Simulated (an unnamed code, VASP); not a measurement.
## Cross-check of CdCl2 between VASP and the unnamed code

Wanted: the spread between two codes on one cell, functional and k mesh. The cell is taken from a series of VASP runs on this material, whose earlier steps may have relaxed, scaled or displaced it; both programs get it as it stands.

Main program and level: unnamed code; plane waves, with VASP 6.6.1 beside it; band structure at PBEsol, spin-orbit coupling and single point at PBEsol, spin-orbit coupling.

## 1. Set-up

Symmetry: R-3m, No. 166, trigonal system. Conventional cell: a = 3.850 Å, b = 3.850 Å, c = 17.460 Å, α = 90.00°, β = 90.00°, γ = 120.00°. Nearest to Cd lie 6 Cl at 2.63 Å. Cl has 3 Cd at 2.63 Å nearest. Farther neighbours and most contacts between anions are not listed.

## 2. The unnamed code: band structure, PBEsol, spin-orbit coupling

The unnamed code runs on its fully relativistic PAW (standard-fr) files.

Levels along a path test the potential and the projectors away from the mesh points.

Contents of input.yaml:

```yaml
crystal:
  lattice:
    - [1.925000042, 1.111399293, 5.82]
    - [-1.925000042, 1.111399293, 5.82]
    - [0.0, -2.222798585, 5.82]
  atoms:
    - { symbol: Cd, position: [0.0, 0.0, 0.0] }
    - { symbol: Cl, position: [0.2525217022, 0.2525217022, 0.2525217022] }
    - { symbol: Cl, position: [0.7474782978, 0.7474782978, 0.7474782978] }
hamiltonian:
  xc: pbesol
  pseudopotentials: { kind: paw_fr }
magnetization:
  noncollinear: true
  spin_orbit: true
kpoints:
  mp_grid: { grid: [8, 8, 8] }
  band_path:
    path:
      - [0.0, 0.0, 0.0]
      - [0.13333, 0.0, 0.0]
      - [0.3, 0.0, 0.0]
      - [0.46667, 0.0, 0.0]
      - [0.5, 0.0382, -0.0382]
      - [0.5, 0.10185, -0.10185]
      - [0.5, 0.16551, -0.16551]
      - [0.76782, 0.5, 0.23218]
      - [0.66481, 0.5, 0.33519]
      - [0.5618, 0.5, 0.4382]
      - [0.46667, 0.46667, 0.46667]
      - [0.3, 0.3, 0.3]
      - [0.13333, 0.13333, 0.13333]
      - [0.0, 0.0, 0.0]
      - [0.11516, 0.0, -0.11516]
      - [0.20729, 0.0, -0.20729]
      - [0.32246, 0.0, -0.32246]
      - [0.62361, 0.37639, 0.0]
      - [0.57211, 0.42789, 0.0]
      - [0.5206, 0.4794, 0.0]
      - [0.5, 0.5, 0.0]
      - [0.5206, 0.5206, 0.02546]
      - [0.57211, 0.57211, 0.08912]
      - [0.62361, 0.62361, 0.15278]
      - [0.64421, 0.64421, 0.21158]
      - [0.59271, 0.59271, 0.31459]
      - [0.5412, 0.5412, 0.41759]
      - [0.5, 0.0, 0.0]
      - [0.60301, 0.11516, 0.11516]
      - [0.70601, 0.23033, 0.23033]
      - [0.80902, 0.34549, 0.34549]
    npoints: 1
scf:
  occupations: { method: gaussian, width: 0.02 }
  n_extra_bands: 14
output:
  forces: true
  stress: true
  eigenvalues: true
```

Run with:

```bash
> dft run input.yaml --threads 2 --pin off --max-ram 4608MiB --backend cpu --events-out ev --progress --plain --runs-dir out
```

Numbers of over 12 decimals in the logs are rounded to 6 here.

The program printed:

```text
basis.fft_grid_basis auto: the FFT boxes are laid along the combinations [[1, 0, -1], [0, 1, -1], [0, 0, 1]] of the cell's own vectors, 3.850, 3.850 and 6.230 Å long. The dense box has 27×27×45 points. Along the cell's own vectors, as sized, it would have 45×45×45, 2.78 times as many. Of the 12 symmetry operations that the crystal satisfies within crystal.symmetry.tolerance (time reversal apart; of a slab, those that [...]
scf.n_extra_bands = 14 over 34 filled bands (N_el = 34.0): the run solves 48 bands
Engine: dft, aarch64-unknown-linux-gnu
Pseudopotentials: kind: paw_fr
Pseudopotential: Cd, paw_fr, valence charge 20, recommended cutoff 420 eV (normal), Cd.paw#standard-fr
Pseudopotential: Cl, paw_fr, valence charge 7, recommended cutoff 420 eV (normal), Cl.paw#standard-fr
Functional definition: PBEsol
  exchange = pbesol_x
  correlation = pbesol_c
non-collinear run that drives no moment, with spin-orbit: no starting moment large enough to seed its density (crystal.atoms[].spin), no starting occupations that ask for one, no magnetisation constraint and no magnetic field, so the semilocal B_xc is pinned to zero
Crystal: 3 atoms, lattice volume = 74.709 Å³
Basis set: ecut = 420 eV, 1465 PW (Γ), FFT grids on a1−a3, a2−a3, a3, exchange–correlation on 54×54×90 points (8 copies of the dense FFT grid, shifted against one another)
Bands: 48, of which v1, the nominal top of the filled ones, is band 34 counted from 1 (33 counted from 0)
Symmetry: 12 space group operations + 12 with time reversal
Magnetic group: BNS 166.98 (UNI 1328), of the structure as read, at distance tolerance 4.2e-5 Å
k-points: 65 of 512
Projection manifold: j_resolved (fully-relativistic pseudo-atomic orbitals)
Non-local potential: Cd, projectors of the file, l = 0: 3, l = 1: 4, l = 2: 4, l = 3: 2
Non-local potential: Cl, projectors of the file, l = 0: 2, l = 1: 4, l = 2: 4
PAW form: soft (Blöchl's): semilocal exchange-correlation on the pseudo side does not see the compensation charge
PAW frozen core: Cd, regenerated for the run's functional, and the local potential with it (the file was generated under x = pbe(κ = 0.804, μ = 0.219515), c = pbe(β = 0.066725))
PAW frozen core: Cl, regenerated for the run's functional, and the local potential with it (the file was generated under x = pbe(κ = 0.804, μ = 0.219515), c = pbe(β = 0.066725))
PAW one-centre angular grid: Cd, 590 points (default); XC on 64 Gauss nodes
PAW one-centre angular grid: Cl, 110 points (default); XC on 64 Gauss nodes
Initial density: superposition of atomic densities (chi_scale 0.1, normalization cell, long waves kept (reshape's long-wave potential 0.18 eV rms))
Initial wavefunctions: pseudopotential atomic-orbital guess
Functional: x = pbesol(κ = 0.804, μ = 0.123457), c = pbesol(β = 0.046)
SCF iter   1: F=—  HF=-10313.553351 eV  |F-HF|=—  |Δ(HF+E_count)|=         —  Δρ=7.29e-2  dr2=5.86e0  dr2_m=0.00e0 (ungated)  ethr=3.10e-3  |M|=0.00e0 ∫|m|=0.00e0 μB  |m|>n=0.0e0 m-floor=0.0e0 τ_xc=0.0e0  β_m=0.30  ⟨swp⟩=7.5  Hψ=7805  notcnv=0  defer=144
preconditioner: auto → Resta (q_TF=auto, 2.393 Å⁻¹)  ε∞=3.1  [insulator: Δε(μ)=2.567 eV  Ē_g=15.124 eV  σ=0.020 eV  W_gap=1.00  n_scr=22 (ndim 8)  ℏωp=21.9 eV  f_vac=0.106  D(μ)=0.00/eV (n_scr^D=0)  ε∞_Penn≈3.1]
spin=Noncollinear: Resta preconditioning applied to the charge; magnetization (m_x, m_y, m_z) channels mix plain (no charge-response kernel on spin).
SCF iter   2: F=—  HF=-10312.072175 eV  |F-HF|=—  |Δ(HF+E_count)|=    1.48e0  Δρ=3.48e-2  dr2=1.52e0  dr2_m=0.00e0 (ungated)  ethr=3.10e-3  |M|=0.00e0 ∫|m|=0.00e0 μB  |m|>n=0.0e0 m-floor=0.0e0 τ_xc=0.0e0  β_m=0.44  ⟨swp⟩=3.0  Hψ=2838  notcnv=0  defer=586
SCF iter   3: F=—  HF=-10311.597932 eV  |F-HF|=—  |Δ(HF+E_count)|=   4.74e-1  Δρ=9.67e-3  dr2=3.88e-2  dr2_m=0.00e0 (ungated)  ethr=3.10e-3  |M|=0.00e0 ∫|m|=0.00e0 μB  |m|>n=0.0e0 m-floor=0.0e0 τ_xc=0.0e0  β_m=0.70  ⟨swp⟩=3.0  Hψ=2300  notcnv=0  defer=586
SCF iter   4: F=—  HF=-10311.589433 eV  |F-HF|=—  |Δ(HF+E_count)|=   8.50e-3  Δρ=1.40e-3  dr2=2.02e-3  dr2_m=0.00e0 (ungated)  ethr=1.14e-4  |M|=0.00e0 ∫|m|=0.00e0 μB  |m|>n=0.0e0 m-floor=0.0e0 τ_xc=0.0e0  β_m=0.78  ⟨swp⟩=2.1  Hψ=3020  notcnv=0  defer=602
SCF iter   5: F=—  HF=-10311.589457 eV  |F-HF|=—  |Δ(HF+E_count)|=   2.36e-5  Δρ=4.90e-4  dr2=1.54e-4  dr2_m=0.00e0 (ungated)  ethr=5.95e-6  |M|=0.00e0 ∫|m|=0.00e0 μB  |m|>n=0.0e0 m-floor=0.0e0 τ_xc=0.0e0  β_m=0.84  ⟨swp⟩=2.0  Hψ=2128  notcnv=0  defer=602
SCF iter   6: F=—  HF=-10311.589594 eV  |F-HF|=—  |Δ(HF+E_count)|=   1.37e-4  Δρ=1.53e-4  dr2=2.17e-5  dr2_m=0.00e0 (ungated)  ethr=4.52e-7  |M|=0.00e0 ∫|m|=0.00e0 μB  |m|>n=0.0e0 m-floor=0.0e0 τ_xc=0.0e0  β_m=0.86  ⟨swp⟩=2.0  Hψ=2249  notcnv=0  defer=602
SCF iter   7: F=—  HF=-10311.589636 eV  |F-HF|=—  |Δ(HF+E_count)|=   4.18e-5  Δρ=2.55e-5  dr2=9.14e-7  dr2_m=0.00e0 (ungated)  ethr=6.38e-8  |M|=0.00e0 ∫|m|=0.00e0 μB  |m|>n=0.0e0 m-floor=0.0e0 τ_xc=0.0e0  β_m=0.93  ⟨swp⟩=2.0  Hψ=2111  notcnv=0  defer=602
SCF iter   8: F=-10311.589640 eV  HF=-10311.589640 eV  |F-HF|=2.14e-7  |Δ(HF+E_count)|=   4.00e-6  Δρ=7.48e-6  dr2=6.51e-8  dr2_m=0.00e0 (ungated)  ethr=2.94e-10  |M|=0.00e0 ∫|m|=0.00e0 μB  |m|>n=0.0e0 m-floor=0.0e0 τ_xc=0.0e0  ⟨swp⟩=12.4  Hψ=8630  notcnv=0
SCF 1 converged in 8 iterations: F = -10311.589640 eV  dr2 = 6.51e-8
  greatest PAW one-centre occupation: 1.000 electrons in one spin orbital (limit 2), on the Cd atom at site 0 (counted from 0), in its partial waves of l = 0
NSCF: frozen V_eff on 31 k-points
SCF converged after 8 iterations
Magnetization: |M| = 0.0000 μB,  M = (+0.0000, +0.0000, +0.0000) μB
Absolute magnetization: 0.0000 μB (∫|m|)
  site 0: m = (+0.0000, +0.0000, +0.0000) μB, |m| = 0.0000 μB  (R = 1.09 Å)
  site 1: m = (+0.0000, +0.0000, +0.0000) μB, |m| = 0.0000 μB  (R = 1.09 Å)
  site 2: m = (+0.0000, +0.0000, +0.0000) μB, |m| = 0.0000 μB  (R = 1.09 Å)
Free energy (F): -10311.589640 eV
Harris-Foulkes:  -10311.589640 eV  (|F-HF|=2.14e-7)
Internal energy: -10311.589640 eV  (E = F + TS)
E sigma→0 (E₀):  -10311.589640 eV
Fermi energy:    5.544224 eV
--- Per-component energies (eV) ---
  E_band       = -570.320347
  E_kinetic    = 825.662852
  E_local      = -5039.415554  (includes V_loc(G=0)·N_el)
  E_nonlocal   = 94.709408
  E_hartree    = 2273.393695
  E_xc         = -386.041924
  E_vxc        = -461.973183  (∫ρ·V_xc dr)
  E_paw        = -5300.715066  (= ΣΔE_a)
  E_vpaw       = -536.090630  (= ΣTr[D̂ρ^β])
  E_aug_tail   = 0.000200  (compensation charges beyond the density's cutoff)
  E_ewald      = -2779.684777
  E_core_change = 0.501526  (= ΣΔE_core)
  E_smearing   = -0.000000  (= −TS)
  E_closure    = 0.000000  (closes the sum)
  Σ components = -10311.589640   (vs F -10311.589640, Δ=0.00e0)
--- Forces (eV/Å), atoms counted from 1 ---
  atom   1  Cd    -0.00000000    -0.00000000    -0.00000000
  atom   2  Cl     0.00000000     0.00000000     0.05107609
  atom   3  Cl    -0.00000000    -0.00000000    -0.05107609
  max |Σ_I F_I| component: 6.94e-18 eV/Å
--- Stress (GPa, compression-positive) ---
       -0.445432       0.000000       0.000000
        0.000000      -0.445432       0.000000
        0.000000       0.000000       0.257291
  P = ⅓ Tr σ = -0.2112 GPa (-2.112 kbar)
--- Band table (eV; the first three rows and the last of 65) ---
  k-point 0: bands = [... 30 lower, 3.6298, 3.6298, 3.6486, 3.6486, 7.2364, 7.2364, 9.7725, 9.7725, ... 10 higher]
  k-point 1: bands = [... 30 lower, 3.5949, 3.5949, 3.6614, 3.6614, 7.7742, 7.7742, 10.2841, 10.2841, ... 10 higher]
  k-point 2: bands = [... 30 lower, 3.5314, 3.5314, 3.5786, 3.5786, 8.6172, 8.6172, 10.9088, 10.9088, ... 10 higher]
  k-point 64: bands = [... 30 lower, 3.7136, 3.7136, 3.7559, 3.7559, 8.3405, 8.3405, 9.8515, 9.8515, ... 10 higher]
```

Wall time 49 s (2 threads of Arm Neoverse N1, shared host); peak memory 0.65 GiB; 97 s of CPU time.

## 3. VASP: band structure, PBEsol, spin-orbit coupling

The same cell, functional, mesh and smearing now go to VASP, with its own data sets and cutoff.

Lines of VASP's logs that name or quote its potential files are left out.

Contents of INCAR:

```
SYSTEM = CdCl2
PREC = Accurate
ENCUT = 400
EDIFF = 1E-06
NELM = 100
ISMEAR = 0
SIGMA = 0.02
LREAL = .FALSE.
ALGO = Normal
GGA = PS
LNONCOLLINEAR = .TRUE.
MAGMOM = 0 0 0 0 0 0 0 0 0
NBANDS = 38
GGA_COMPAT = .FALSE.
LASPH = .TRUE.
LSORBIT = .TRUE.
LORBIT = 11
LWAVE = .FALSE.
LCHARG = .FALSE.
KPAR = 4
ISIF = 2
```

Contents of POSCAR:

```
CdCl2
1.0
    1.9250000420      1.1113992930      5.8200000000
   -1.9250000420      1.1113992930      5.8200000000
    0.0000000000     -2.2227985850      5.8200000000
Cd Cl
1 2
Direct
    0.0000000000      0.0000000000      0.0000000000
    0.2525217022      0.2525217022      0.2525217022
    0.7474782978      0.7474782978      0.7474782978
```

Contents of KPOINTS:

```
Automatic mesh
0
Gamma
8 8 8
0 0 0
```

Contents of KPOINTS_OPT:

```
Line mode
16
Line-mode
Reciprocal
  0.00000000   0.00000000   0.00000000 GAMMA
  0.50000000   0.00000000   0.00000000 L

  0.50000000   0.00000000   0.00000000 L
  0.50000000   0.19097768  -0.19097768 B1

  0.80902232   0.50000000   0.19097768 B
  0.50000000   0.50000000   0.50000000 Z

  0.50000000   0.50000000   0.50000000 Z
  0.00000000   0.00000000   0.00000000 GAMMA

  0.00000000   0.00000000   0.00000000 GAMMA
  0.34548884   0.00000000  -0.34548884 X

  0.65451116   0.34548884   0.00000000 Q
  0.50000000   0.50000000   0.00000000 F

  0.50000000   0.50000000   0.00000000 F
  0.65451116   0.65451116   0.19097768 P1

  0.65451116   0.65451116   0.19097768 P1
  0.50000000   0.50000000   0.50000000 Z

  0.50000000   0.00000000   0.00000000 L
  0.80902232   0.34548884   0.34548884 P
```

Potentials, in the order of the species: Cd and Cl (PBE family, release 64).

Run with:

```bash
> mpirun -np 4 vasp_ncl
```

The program printed:

```text
[banner, memory and clock lines left out]
running    4 mpi-ranks, on    1 nodes
 distrk:  each k-point on    1 cores,    4 groups
 distr:  one band on    1 cores,    1 groups

 POSCAR found type information on POSCAR CdCl
 POSCAR found :  2 types and       3 ions
|                                                                             |
|               ----> ADVICE to this user running VASP <----                  |
|                                                                             |
|     You enforced a specific xc type in the INCAR file but a different       |
|     [... a line on the potential file left out ...]
|     I HOPE YOU KNOW WHAT YOU ARE DOING!                                     |
|                                                                             |

 LDA part: xc-table for (Slater+PW92), standard interpolation
 POSCAR, INCAR and KPOINTS ok, starting setup
 FFT: planning ... GRIDC
 FFT: planning ... GRID_SOFT
 FFT: planning ... GRID
 WAVECAR not read
 entering main loop
       N       E                     dE             d eps       ncg     rms          rms(c)
DAV:   1     0.168790898665E+03    0.16879E+03   -0.10914E+04  5004   0.101E+03
DAV:   2     0.286632059827E+01   -0.16592E+03   -0.15995E+03  5916   0.277E+02
DAV:   3    -0.885891136541E+01   -0.11725E+02   -0.11664E+02  5868   0.754E+01
DAV:   4    -0.900099448351E+01   -0.14208E+00   -0.14195E+00  6070   0.865E+00
DAV:   5    -0.900350744555E+01   -0.25130E-02   -0.25128E-02  5928   0.115E+00    0.844E+00
DAV:   6    -0.848197143601E+01    0.52154E+00   -0.67569E-01  6054   0.142E+01    0.690E+00
DAV:   7    -0.844998654058E+01    0.31985E-01   -0.34440E-01  5616   0.464E+00    0.318E+00
DAV:   8    -0.844744980678E+01    0.25367E-02   -0.80149E-02  5496   0.353E+00    0.763E-01
DAV:   9    -0.844569036911E+01    0.17594E-02   -0.40258E-03  5648   0.982E-01    0.273E-01
DAV:  10    -0.844562463793E+01    0.65731E-04   -0.23467E-03  5836   0.591E-01    0.109E-01
DAV:  11    -0.844564201470E+01   -0.17377E-04   -0.51457E-04  5412   0.289E-01    0.660E-02
DAV:  12    -0.844565487096E+01   -0.12856E-04   -0.31527E-05  5650   0.546E-02    0.101E-02
DAV:  13    -0.844565852063E+01   -0.36497E-05   -0.71247E-06  5508   0.265E-02    0.405E-03
DAV:  14    -0.844565884930E+01   -0.32867E-06   -0.29180E-07  4074   0.549E-03
   1 F= -.84456588E+01 E0= -.84456588E+01  d E =-.120192E-17  mag=    -0.0000    -0.0000     0.0000
 Start KPOINTS_OPT (optional k-point list driver)
k-point batch [1-65\144]
       N       E                     dE             ncg
DAV:   1     0.254148058158E+04   -0.23201E+05     5036
DAV:   2    -0.839837013768E+04   -0.10940E+05     5952
DAV:   3    -0.913810665167E+04   -0.73974E+03     5780
DAV:   4    -0.914705970134E+04   -0.89530E+01     6184
DAV:   5    -0.914721782802E+04   -0.15813E+00     5890
DAV:   6    -0.914722182656E+04   -0.39985E-02     6148
DAV:   7    -0.914722194267E+04   -0.11611E-03     5972
DAV:   8    -0.914722194592E+04   -0.32521E-05     4796
DAV:   9    -0.914722194627E+04   -0.35003E-06     3570
[...]
k-point batch [131-144\144]
       N       E                     dE             ncg
DAV:   1     0.331843215078E+05   -0.95875E+04     1080
DAV:   2     0.309491647712E+05   -0.22352E+04     1278
DAV:   3     0.307970042297E+05   -0.15216E+03     1222
DAV:   4     0.307951371435E+05   -0.18671E+01     1364
DAV:   5     0.307951041700E+05   -0.32973E-01     1284
DAV:   6     0.307951033614E+05   -0.80859E-03     1310
DAV:   7     0.307951033390E+05   -0.22399E-04     1286
DAV:   8     0.307951033385E+05   -0.56404E-06      964
```

Hardware: 4 MPI ranks of AMD EPYC 9R45 (Zen 5), shared host.

Parts of OUTCAR (step 3):

```text
ion  position               nearest neighbor table
   1  0.000  0.000  0.000-   3 2.63   3 2.63   2 2.63   2 2.63   3 2.63   2 2.63
   2  0.253  0.253  0.253-   1 2.63   1 2.63   1 2.63
   3  0.747  0.747  0.747-   1 2.63   1 2.63   1 2.63

  LATTYP: Found a trigonal (rhomboedric) cell.
 ALAT       =     6.2300267696
 COS(alpha) =     0.8090535200

 Subroutine GETGRP returns: Found 12 space group operations
 (whereof 12 operations were pure point group operations)

The static configuration has the point symmetry D_3d.

 Found     65 irreducible k-points:

   k-points           NKPTS =     65   k-points in BZ     NKDIM =     65   number of bands    NBANDS=     38

   dimension x,y,z NGX =    42 NGY =   42 NGZ =   42
   dimension x,y,z NGXF=    84 NGYF=   84 NGZF=   84

   ENCUT  =  400.0 eV  29.40 Ry    5.42 a.u.  10.16 10.16 10.16*2*pi/ulx,y,z

   NELECT =      26.0000    total number of electrons

 k-points in reciprocal lattice and weights: Automatic mesh
   0.00000000  0.00000000  0.00000000       0.002
   0.12500000 -0.00000000  0.00000000       0.012
   0.25000000 -0.00000000  0.00000000       0.012
   0.37500000  0.00000000 -0.00000000       0.012
   0.50000000 -0.00000000  0.00000000       0.006
   0.12500000  0.12500000  0.00000000       0.012
   0.25000000  0.12500000 -0.00000000       0.023
   0.37500000  0.12500000  0.00000000       0.023
   0.50000000  0.12500000 -0.00000000       0.023
[...]
-0.37500000  0.50000000  0.37500000       0.012
   0.50000000  0.50000000  0.50000000       0.002

 average (electrostatic) potential at core
       1 -39.5843       2 -94.1258       3 -94.1258

 E-fermi :  -0.2280

 k-point     1 :       0.0000    0.0000    0.0000
  band No.  band energies     occupation
    ...
     22      -0.5852      1.00000
     23      -0.5531      1.00000
     24      -0.5531      1.00000
     25      -0.5431      1.00000
     26      -0.5431      1.00000
     27       3.0414      0.00000
     28       3.0414      0.00000
     29       5.6066      0.00000
     30       5.6066      0.00000
     31       8.4155      0.00000
    ...

 k-point     2 :       0.1250   -0.0000    0.0000
  band No.  band energies     occupation
    ...
     22      -0.9451      1.00000
     23      -0.5949      1.00000
     24      -0.5949      1.00000
     25      -0.5239      1.00000
     26      -0.5239      1.00000
     27       3.5801      0.00000
     28       3.5801      0.00000
     29       6.1211      0.00000
     30       6.1211      0.00000
     31       7.8497      0.00000
    ...

 k-point     3 :       0.2500   -0.0000    0.0000
  band No.  band energies     occupation
    ...
     22      -1.4627      1.00000
     23      -0.6572      1.00000
     24      -0.6572      1.00000
     25      -0.6102      1.00000
     26      -0.6102      1.00000
     27       4.4245      0.00000
     28       4.4245      0.00000
     29       6.7498      0.00000
     30       6.7498      0.00000
     31       7.8124      0.00000
    ...

  Total       -0.1925004     -0.1925004      0.1058636      0.0000000      0.0000000      0.0000000
  in kB       -4.1282613     -4.1282613      2.2702936      0.0000000      0.0000000      0.0000000
  external PRESSURE =      -1.9954097 kB  Pullay stress =       0.0000000 kB

  energy-cutoff  :      400.00
  volume of cell :       74.71
      direct lattice vectors                 reciprocal lattice vectors
     1.925000042  1.111399293  5.820000000     0.259740254  0.149961106  0.057273769
    -1.925000042  1.111399293  5.820000000    -0.259740254  0.149961106  0.057273769
     0.000000000 -2.222798585  5.820000000     0.000000000 -0.299922211  0.057273769

 POSITION                                       TOTAL-FORCE (eV/Angst)
 -----------------------------------------------------------------------------------
      0.00000      0.00000      0.00000         0.000000     -0.000000     -0.000000
      0.00000      0.00000      4.40903         0.000000      0.000000      0.002164
      0.00000      0.00000     13.05097         0.000000     -0.000000     -0.002164
 -----------------------------------------------------------------------------------
    total drift:                               -0.000000     -0.000000      0.000000

  FREE ENERGIE OF THE ION-ELECTRON SYSTEM (eV)
  ---------------------------------------------------
  free  energy   TOTEN  =        -8.4456588493 eV

  energy  without entropy=       -8.4456588493  energy(sigma->0) =       -8.44565885

 Spin-Orbit-Coupling matrix elements
 Ion:    1  E_soc:     -0.0513385
 Ion:    2  E_soc:     -0.0034159
 Ion:    3  E_soc:     -0.0034159

 total charge
# of ion       s       p       d       tot
------------------------------------------
    1        0.337   0.251   9.613  10.201
    2        1.594   3.478   0.000   5.072
    3        1.594   3.478   0.000   5.072
--------------------------------------------------
tot          3.525   7.206   9.613  20.344

 magnetization (x)
# of ion       s       p       d       tot
------------------------------------------
    1       -0.000  -0.000   0.000  -0.000
    2        0.000   0.000   0.000   0.000
    3        0.000   0.000   0.000   0.000
--------------------------------------------------
tot         -0.000  -0.000   0.000  -0.000

 magnetization (y)
# of ion       s       p       d       tot
------------------------------------------
    1        0.000   0.000  -0.000  -0.000
    2        0.000   0.000   0.000   0.000
    3        0.000   0.000   0.000   0.000
--------------------------------------------------
tot          0.000   0.000  -0.000  -0.000

 magnetization (z)
# of ion       s       p       d       tot
------------------------------------------
    1        0.000   0.000   0.000   0.000
    2        0.000   0.000   0.000   0.000
    3        0.000   0.000   0.000   0.000
--------------------------------------------------
tot          0.000   0.000   0.000   0.000

[... 3 further parts left out ...]
```

The run ends at a pressure of -0.20 GPa, with forces up to 0.0022 eV/Å.

(Continued in part 2 of 2.)

[Lines on the potential files, build, host, timing and source positions are cut from VASP's logs without a mark.]

[Logs are printed without paths, hosts, clocks, repeated set-up lines and the standing remarks that a program may print on its own settings, such as how far it seeks lower states.]

[Hosts, paths, dates, database ids (printed as entryN), source tags and the programs' standing remarks are cut or masked in the printed files.]
